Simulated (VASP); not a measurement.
# Gap of CaB6, level by level, part 6 of 6

Aim: compute the gap of CaB6 from the cheapest level upwards and hold each value against experiment. LASPH is on for some levels and off for others; the table marks which. The start is a cell from a database of measured crystal structures.

VASP 6.6.1, plane waves and PAW; the level of theory is named at each step.

So far, least gap on mesh and path (eV): step 2 (bands, level LDA) 0.0806; step 5 (bands, level r2SCAN) 0.290; step 6 (bands, level TB-mBJ) 0.450; step 7 (bands, level AM05) 0.150; step 9 (bands, level HSE06) 0.790.

The database entry behind the starting cell differs from later determinations by our own check (0.1 to 0.3 % short, old inner coordinate), so it need not match the best structure at ambient conditions.

### Step 11. Bands with PBE-EpsX, ε∞ used 7.666

This step: PBE-EpsX, exact-exchange share 1/7.666; plane waves and PAW (Ca_sv, B) (VASP 6.6.1).

Here the share of exact exchange is set to the inverse of the computed dielectric constant, since screening weakens exchange.

INCAR reads:

```
SYSTEM = CaB6
PREC = Accurate
ENCUT = 420
EDIFF = 1E-06
NELM = 100
ISMEAR = 0
SIGMA = 0.02
LREAL = .FALSE.
ALGO = Normal
LHFCALC = .TRUE.
AEXX = 0.13
GGA = PE
LASPH = .TRUE.
NBANDS = 21
PRECFOCK = Fast
HFRCUT = -1
LORBIT = 11
LWAVE = .FALSE.
LCHARG = .FALSE.
KPAR = 8
```

POSCAR reads:

```
CaB6
1.0
    4.1450000000      0.0000000000      0.0000000000
    0.0000000000      4.1450000000      0.0000000000
    0.0000000000      0.0000000000      4.1450000000
Ca B
1 6
Direct
    0.5000000000      0.5000000000      0.5000000000
    0.0000000000      0.0000000000      0.2930000000
    0.0000000000      0.0000000000      0.7070000000
    0.2930000000      0.0000000000      0.0000000000
    0.7070000000      0.0000000000      0.0000000000
    0.0000000000      0.2930000000      0.0000000000
    0.0000000000      0.7070000000      0.0000000000
```

KPOINTS reads:

```
Automatic mesh
0
Gamma
4 4 4
0 0 0
```

KPOINTS_OPT reads:

```
Line mode
6
Line-mode
Reciprocal
  0.00000000   0.00000000   0.00000000 GAMMA
  0.00000000   0.50000000   0.00000000 X

  0.00000000   0.50000000   0.00000000 X
  0.50000000   0.50000000   0.00000000 M

  0.50000000   0.50000000   0.00000000 M
  0.00000000   0.00000000   0.00000000 GAMMA

  0.00000000   0.00000000   0.00000000 GAMMA
  0.50000000   0.50000000   0.50000000 R

  0.50000000   0.50000000   0.50000000 R
  0.00000000   0.50000000   0.00000000 X

  0.50000000   0.50000000   0.00000000 M
  0.50000000   0.50000000   0.50000000 R
```

Potentials, in the order of the species: Ca_sv and B (PBE family, release 64).

The run is started by

```sh
> mpirun -np 8 vasp_std
```

Numbers of over 12 decimals in the logs are rounded to 6 here.

The log of the run:

```text
[banner, memory and clock lines left out]
running    8 mpi-ranks, on    1 nodes
[...]
[... a notice as in an earlier step ...]

 LDA part: xc-table for (Slater+PW92), standard interpolation
 found WAVECAR, reading the header
 POSCAR, INCAR and KPOINTS ok, starting setup
[...]
HFRCUT set to (new)   10.285411
 reading WAVECAR
 the WAVECAR file was read successfully
 initial charge from wavefunction
 entering main loop
       N       E                     dE             d eps       ncg     rms          rms(c)
DAV:   1    -0.482006412559E+02   -0.48201E+02   -0.18420E-01   499   0.301E+00    0.328E-01
DAV:   2    -0.482012010816E+02   -0.55983E-03   -0.59486E-03   531   0.583E-01    0.204E-01
DAV:   3    -0.482007097561E+02    0.49133E-03   -0.49760E-04   552   0.172E-01    0.117E-01
DAV:   4    -0.482005833151E+02    0.12644E-03   -0.13120E-04   598   0.822E-02    0.679E-02
DAV:   5    -0.482005465624E+02    0.36753E-04   -0.24157E-05   592   0.349E-02    0.400E-02
[...]
DAV:   7    -0.482005313937E+02    0.35324E-05   -0.15502E-06   463   0.974E-03    0.139E-02
DAV:   8    -0.482005304394E+02    0.95436E-06   -0.62861E-07   403   0.649E-03
   1 F= -.48200530E+02 E0= -.48200530E+02  d E =-.743250E-32
 Start KPOINTS_OPT (optional k-point list driver)
k-point batch [1-10\36]
       N       E                     dE             ncg
DAV:   1    -0.343109040475E+03   -0.44673E+04      420
DAV:   2    -0.208014604238E+04   -0.17370E+04      494
DAV:   3    -0.220698162689E+04   -0.12684E+03      702
DAV:   4    -0.221129790478E+04   -0.43163E+01      587
DAV:   5    -0.221139492924E+04   -0.97024E-01      654
DAV:   6    -0.221139668739E+04   -0.17581E-02      632
DAV:   7    -0.221139672241E+04   -0.35020E-04      691
DAV:   8    -0.221139672283E+04   -0.42859E-06      492
[...]
k-point batch [31-36\36]
       N       E                     dE             ncg
DAV:   1     0.248243040258E+04   -0.55432E+04      252
DAV:   2     0.143201060661E+04   -0.10504E+04      320
DAV:   3     0.136101313553E+04   -0.70997E+02      408
DAV:   4     0.135897683458E+04   -0.20363E+01      348
DAV:   5     0.135892253659E+04   -0.54298E-01      398
DAV:   6     0.135892205813E+04   -0.47846E-03      358
DAV:   7     0.135892205011E+04   -0.80210E-05      393
DAV:   8     0.135892204997E+04   -0.14482E-06      270
```

Run time: 3.3 min. Hardware: 8 MPI ranks of AMD EPYC 9R45, shared host; peak memory 1.5 GiB; 26 min of CPU time.

Parts of OUTCAR (step 11):

```text
 POSITION                                       TOTAL-FORCE (eV/Angst)
 -----------------------------------------------------------------------------------
      2.07250      2.07250      2.07250         0.000000      0.000000      0.000000
      0.00000      0.00000      1.21448         0.000000      0.000000      1.252334
      0.00000      0.00000      2.93052         0.000000     -0.000000     -1.252334
      1.21448      0.00000      0.00000         1.252334      0.000000      0.000000
      2.93052      0.00000      0.00000        -1.252334      0.000000     -0.000000
      0.00000      1.21448      0.00000         0.000000      1.252334      0.000000
      0.00000      2.93052      0.00000        -0.000000     -1.252334     -0.000000
 -----------------------------------------------------------------------------------
    total drift:                                0.000000      0.000000      0.000000

  FREE ENERGIE OF THE ION-ELECTRON SYSTEM (eV)
  ---------------------------------------------------
  free  energy   TOTEN  =       -48.2005304394 eV

  energy  without entropy=      -48.2005304394  energy(sigma->0) =      -48.20053044

[... 2 parts as in an earlier step ...]

[... 1 further part left out ...]
[key lines of the parts left out:]
E-fermi :   4.3094
```

The share of exact exchange rests on that dielectric constant; a constant that is too large makes it too small.

Electronic bands along the path, in eV, zero at the valence-band top; v1 is the highest filled band, c1 the lowest empty one:

| point | v4 | v3 | v2 | v1 | c1 | c2 | c3 | c4 |
| --- | --- | --- | --- | --- | --- | --- | --- | --- |
| Γ | -5.33 | -0.38 | -0.38 | -0.38 | 4.00 | 4.00 | 4.00 | 4.50 |
| 0.40 of the way | -3.88 | -1.23 | -1.23 | -0.26 | 2.26 | 4.64 | 4.64 | 4.77 |
| X | -2.42 | -2.42 | -1.69 | 0.00 | 0.85 | 4.27 | 4.27 | 4.78 |
| 0.60 of the way | -2.63 | -2.54 | -1.91 | -1.48 | 2.73 | 4.10 | 5.56 | 5.79 |
| M | -2.74 | -2.74 | -1.39 | -1.39 | 4.06 | 4.06 | 5.18 | 5.44 |
| 0.40 of the way | -2.80 | -2.45 | -2.17 | -1.60 | 3.09 | 3.36 | 5.24 | 5.31 |
| Γ | -5.33 | -0.38 | -0.38 | -0.38 | 4.00 | 4.00 | 4.00 | 4.50 |
| 0.40 of the way | -3.46 | -2.31 | -2.31 | -1.69 | 3.93 | 3.93 | 4.95 | 5.21 |
| R | -4.46 | -1.05 | -1.05 | -1.05 | 5.15 | 5.97 | 5.97 | 6.05 |
| 0.40 of the way | -3.64 | -2.42 | -2.10 | -1.20 | 4.62 | 5.35 | 5.37 | 5.77 |
| X | -2.42 | -2.42 | -1.69 | 0.00 | 0.85 | 4.27 | 4.27 | 4.78 |
| jump to M | -2.74 | -2.74 | -1.39 | -1.39 | 4.06 | 4.06 | 5.18 | 5.44 |
| 0.60 of the way | -3.97 | -2.33 | -1.11 | -1.11 | 5.62 | 5.63 | 5.73 | 5.73 |
| R | -4.46 | -1.05 | -1.05 | -1.05 | 5.15 | 5.97 | 5.97 | 6.05 |

Of the projections kept (Ca, B), the largest for each band there; the rest of the weight can lie on other orbitals:

| point | v4 | v3 | v2 | v1 | c1 | c2 | c3 | c4 |
| --- | --- | --- | --- | --- | --- | --- | --- | --- |
| Γ | B 0.97 | B 0.93 | B 0.93 | B 0.93 | B 1.00 | B 1.00 | B 1.00 | Ca 0.84 |
| X | B 0.98 | B 0.98 | B 0.99 | B 1.00 | Ca 0.50 | Ca 0.60 | Ca 0.60 | B 0.52 |
| M | B 0.91 | B 0.91 | B 1.00 | B 1.00 | B 0.91 | B 0.91 | Ca 0.94 | Ca 0.76 |
| Γ | B 0.97 | B 0.93 | B 0.93 | B 0.93 | B 1.00 | B 1.00 | B 1.00 | Ca 0.84 |
| R | B 0.95 | B 1.00 | B 1.00 | B 1.00 | Ca 1.00 | Ca 1.00 | Ca 1.00 | Ca 0.91 |
| X | B 0.98 | B 0.98 | B 0.99 | B 1.00 | Ca 0.50 | Ca 0.60 | Ca 0.60 | B 0.52 |

The gap is 0.85 eV, direct at X. Against LDA that is +0.77 eV; this run took 19 times the core time, on fewer points of the path. The gap lies -0.30 eV from the measured 1.15 eV.

### Step 12. Bands with r2SCAN0

This step: r2SCAN0; plane waves and PAW (Ca_sv, B) (VASP 6.6.1).

r2SCAN0 replaces a quarter of the r2SCAN exchange by unscreened exact exchange.

Changes to INCAR since step 11:

```diff
@@ -10,4 +10,4 @@
 LHFCALC = .TRUE.
-AEXX = 0.13
-GGA = PE
+AEXX = 0.25
+METAGGA = R2SCAN
 LASPH = .TRUE.
```

POSCAR is that of step 11.

KPOINTS is that of step 11.

KPOINTS_OPT is that of step 11.

The run is started by

```sh
> mpirun -np 8 vasp_std
```

The log of the run:

```text
[banner, memory and clock lines left out]
running    8 mpi-ranks, on    1 nodes
[...]
[... a notice as in an earlier step ...]

 [... a notice as in an earlier step ...]

 LDA part: xc-table for (None), standard interpolation
 found WAVECAR, reading the header
 POSCAR, INCAR and KPOINTS ok, starting setup
[...]
HFRCUT set to (new)   10.285411
 reading WAVECAR
 the WAVECAR file was read successfully
 initial charge from wavefunction
 entering main loop
       N       E                     dE             d eps       ncg     rms          rms(c)
DAV:   1    -0.582210585474E+02   -0.58221E+02   -0.14634E+00   494   0.102E+01    0.109E+00
DAV:   2    -0.582316651841E+02   -0.10607E-01   -0.43736E-02   547   0.153E+00    0.711E-01
DAV:   3    -0.582283030386E+02    0.33621E-02   -0.30599E-03   507   0.454E-01    0.413E-01
DAV:   4    -0.582272629902E+02    0.10400E-02   -0.10884E-03   529   0.257E-01    0.239E-01
[...]
DAV:   8    -0.582268367693E+02    0.99432E-05   -0.60305E-06   566   0.179E-02    0.285E-02
[...]
1 F= -.58226833E+02 E0= -.58226833E+02  d E =-.167566E-13
 Start KPOINTS_OPT (optional k-point list driver)
k-point batch [1-10\36]
       N       E                     dE             ncg
DAV:   1    -0.486295507270E+03   -0.46105E+04      420
DAV:   2    -0.238865819347E+04   -0.19024E+04      486
DAV:   3    -0.255042519726E+04   -0.16177E+03      678
DAV:   4    -0.255663795540E+04   -0.62128E+01      567
DAV:   5    -0.255680816947E+04   -0.17021E+00      637
DAV:   6    -0.255681211523E+04   -0.39458E-02      551
DAV:   7    -0.255681221172E+04   -0.96493E-04      648
DAV:   8    -0.255681221336E+04   -0.16379E-05      445
DAV:   9    -0.255681221341E+04   -0.47761E-07      443
[...]
k-point batch [31-36\36]
       N       E                     dE             ncg
DAV:   1     0.239966658371E+04   -0.56259E+04      252
DAV:   2     0.124652157017E+04   -0.11531E+04      299
DAV:   3     0.115289490198E+04   -0.93627E+02      408
DAV:   4     0.114988444570E+04   -0.30105E+01      353
DAV:   5     0.114979067893E+04   -0.93767E-01      380
DAV:   6     0.114978925506E+04   -0.14239E-02      327
DAV:   7     0.114978922240E+04   -0.32658E-04      383
DAV:   8     0.114978922118E+04   -0.12176E-05      285
DAV:   9     0.114978922115E+04   -0.37211E-07      263
```

The job ended after 3.9 min (8 MPI ranks; peak memory 1.5 GiB; 31 min of CPU time).

OUTCAR, selected parts (step 12):

```text
 POSITION                                       TOTAL-FORCE (eV/Angst)
 -----------------------------------------------------------------------------------
      2.07250      2.07250      2.07250        -0.000000      0.000000     -0.000000
      0.00000      0.00000      1.21448        -0.000000     -0.000000      1.141481
      0.00000      0.00000      2.93052        -0.000000      0.000000     -1.141481
      1.21448      0.00000      0.00000         1.141481      0.000000      0.000000
      2.93052      0.00000      0.00000        -1.141481     -0.000000     -0.000000
      0.00000      1.21448      0.00000         0.000000      1.141481      0.000000
      0.00000      2.93052      0.00000        -0.000000     -1.141481     -0.000000
 -----------------------------------------------------------------------------------
    total drift:                               -0.000001     -0.000001     -0.000001

  FREE ENERGIE OF THE ION-ELECTRON SYSTEM (eV)
  ---------------------------------------------------
  free  energy   TOTEN  =       -58.2268330044 eV

  energy  without entropy=      -58.2268330044  energy(sigma->0) =      -58.22683300

[... 2 parts as in an earlier step ...]

[... 1 further part left out ...]
[key lines of the parts left out:]
E-fermi :   3.9224
```

The electronic bands at the labelled points (eV, zero at the valence-band top; v1 is the highest filled band, c1 the lowest empty one):

| point | v4 | v3 | v2 | v1 | c1 | c2 | c3 | c4 |
| --- | --- | --- | --- | --- | --- | --- | --- | --- |
| Γ | -5.95 | -0.39 | -0.39 | -0.39 | 4.79 | 4.79 | 4.79 | 5.61 |
| 0.40 of the way | -4.32 | -1.32 | -1.32 | -0.27 | 3.03 | 5.56 | 5.56 | 5.89 |
| X | -2.65 | -2.65 | -1.91 | 0.00 | 1.53 | 5.27 | 5.27 | 5.78 |
| 0.60 of the way | -2.86 | -2.85 | -2.07 | -1.67 | 3.54 | 4.97 | 6.78 | 7.05 |
| M | -2.97 | -2.97 | -1.58 | -1.57 | 4.87 | 4.87 | 6.39 | 6.56 |
| 0.40 of the way | -3.11 | -2.75 | -2.34 | -1.75 | 3.94 | 4.19 | 6.42 | 6.52 |
| Γ | -5.95 | -0.39 | -0.39 | -0.39 | 4.79 | 4.79 | 4.79 | 5.61 |
| 0.40 of the way | -3.87 | -2.48 | -2.48 | -1.82 | 4.88 | 4.88 | 5.82 | 6.42 |
| R | -4.87 | -1.19 | -1.19 | -1.19 | 6.18 | 6.85 | 7.29 | 7.29 |
| 0.40 of the way | -3.98 | -2.68 | -2.36 | -1.36 | 5.65 | 6.52 | 6.53 | 7.05 |
| X | -2.65 | -2.65 | -1.91 | 0.00 | 1.53 | 5.27 | 5.27 | 5.78 |
| jump to M | -2.97 | -2.97 | -1.58 | -1.57 | 4.87 | 4.87 | 6.39 | 6.56 |
| 0.60 of the way | -4.33 | -2.60 | -1.26 | -1.26 | 6.72 | 6.84 | 6.91 | 6.91 |
| R | -4.87 | -1.19 | -1.19 | -1.19 | 6.18 | 6.85 | 7.29 | 7.29 |

Of the projections kept (Ca, B), the largest for each band there; the rest of the weight can lie on other orbitals:

| point | v4 | v3 | v2 | v1 | c1 | c2 | c3 | c4 |
| --- | --- | --- | --- | --- | --- | --- | --- | --- |
| Γ | B 0.98 | B 0.94 | B 0.94 | B 0.94 | B 1.00 | B 1.00 | B 1.00 | Ca 0.84 |
| X | B 0.98 | B 0.98 | B 0.99 | B 1.00 | B 0.53 | Ca 0.56 | Ca 0.56 | B 0.56 |
| M | B 0.92 | B 0.92 | B 1.00 | B 1.00 | B 0.91 | B 0.91 | Ca 0.94 | Ca 0.72 |
| Γ | B 0.98 | B 0.94 | B 0.94 | B 0.94 | B 1.00 | B 1.00 | B 1.00 | Ca 0.84 |
| R | B 0.95 | B 1.00 | B 1.00 | B 1.00 | Ca 1.00 | B 1.00 | Ca 1.00 | Ca 1.00 |
| X | B 0.98 | B 0.98 | B 0.99 | B 1.00 | B 0.53 | Ca 0.56 | Ca 0.56 | B 0.56 |

The gap is 1.53 eV, direct at X. Against LDA that is +1.45 eV; this run took 22 times the core time, on fewer points of the path. The gap lies +0.38 eV from the measured 1.15 eV.

### Step 13. The ladder as a table

This step: ladder of functionals on one cell; plane waves and PAW (VASP 6.6.1).

No new run; the numbers come from the runs before.

A gap of 0 means none; cost is the wall time of each run, as given at its step, times its ranks, without the set-up around it; LASPH differs between rows, which moves results and costs too. Results by level, by row:

| level | gap (eV) | least direct gap (eV) | pressure (GPa) | cost (core minutes) | LASPH |
| --- | --- | --- | --- | --- | --- |
| LDA | 0.081 | 0.081 | -3.55 | 1.41 | off |
| PBEsol | 0.109 | 0.109 | 0.44 | 1.44 | off |
| PBE | 0.188 | 0.188 | 2.51 | 1.41 | off |
| r2SCAN | 0.29 | 0.29 | 1.42 | 5.07 | on |
| TB-mBJ | 0.45 | 0.45 | - | 3.33 | on |
| AM05 | 0.15 | 0.15 | 0.76 | 1.65 | off |
| HSE06 | 0.79 | 0.79 | - | 32.8 | on |
| PBE-EpsX | 0.85 | 0.85 | - | 26.3 | on |
| r2SCAN0 | 1.534 | 1.534 | - | 30.9 | on |

### Step 14. What came out

```yaml
gap_lda: 0.0806 eV
gap_pbesol: 0.109 eV
gap_pbe: 0.188 eV
gap_r2scan: 0.290 eV
gap_tb_mbj: 0.450 eV
gap_am05: 0.150 eV
gap_hse06: 0.790 eV
gap_pbe_epsx: 0.850 eV
gap_r2scan0: 1.53 eV
```

In words: For CaB6 the functional decides between a gap of 0.0806 eV (LDA) and 1.53 eV (r2SCAN0), while across these levels the cost spans a factor of 23. No level that was run brings the gap within 0.15 eV of experiment (a bound picked here). In most such crystals zero-point and thermal motion narrow the gap, so the static value to match lies above the measured one, and levels a little over it fare better than the table shows. HSE06 moves the gap by +0.60 eV from PBE, at about 23 times the core time, though on fewer points of the path. On r2SCAN the gap grows with the share of exact exchange: 0.29 eV at none, 1.53 eV at 0.25. TB-mBJ lands -0.34 eV from HSE06 at 10 % of its cost. All levels use one geometry and one mesh, kept coarse to afford the hybrids, so no gap here is fully converged. Costs come from a shared host, and the hybrids use PRECFOCK = Fast. These are single-particle gaps of a static lattice, without excitons or temperature. LASPH is on for some levels and off for others, so differences between them are not the functional's alone.

Comparison with the measured values:

| quantity | measured | LDA | PBEsol | PBE | r2SCAN | TB-mBJ | HSE06 | PBE-EpsX |
| --- | --- | --- | --- | --- | --- | --- | --- | --- |
| band gap (least gap) (eV) | 1.15 | 0.08 (-1.07 eV) | 0.11 (-1.04 eV) | 0.19 (-0.96 eV) | 0.29 (-0.86 eV) | 0.45 (-0.70 eV) | 0.79 (-0.36 eV) | 0.85 (-0.30 eV) |

Measured values from arxiv:cond-mat/0107429 (2001).

How well it matches: For the band gap, of the levels listed nearest comes PBE-EpsX (-0.30 eV, fair agreement) and farthest LDA (-1.07 eV, a clear miss). Local and semilocal functionals usually give gaps below the measured ones. An optical gap can lie under the band gap by the exciton's binding. Zero-point and thermal motion shift the measured gap. No cell relaxation is part of this session.

[Lines on the potential files, build, host, timing and source positions are cut from VASP's logs without a mark.]

[Logs are printed without paths, hosts, clocks, repeated set-up lines and the standing remarks that a program may print on its own settings, such as how far it seeks lower states.]

[Hosts, paths, dates, database ids (printed as entryN), source tags and the programs' standing remarks are cut or masked in the printed files.]

[A measured line is paired with the nearest computed mode of its activity, which favours agreement.]

[In band tables of VASP the shares of atoms and orbitals are scaled to a sum of 1 inside the atoms' spheres.]
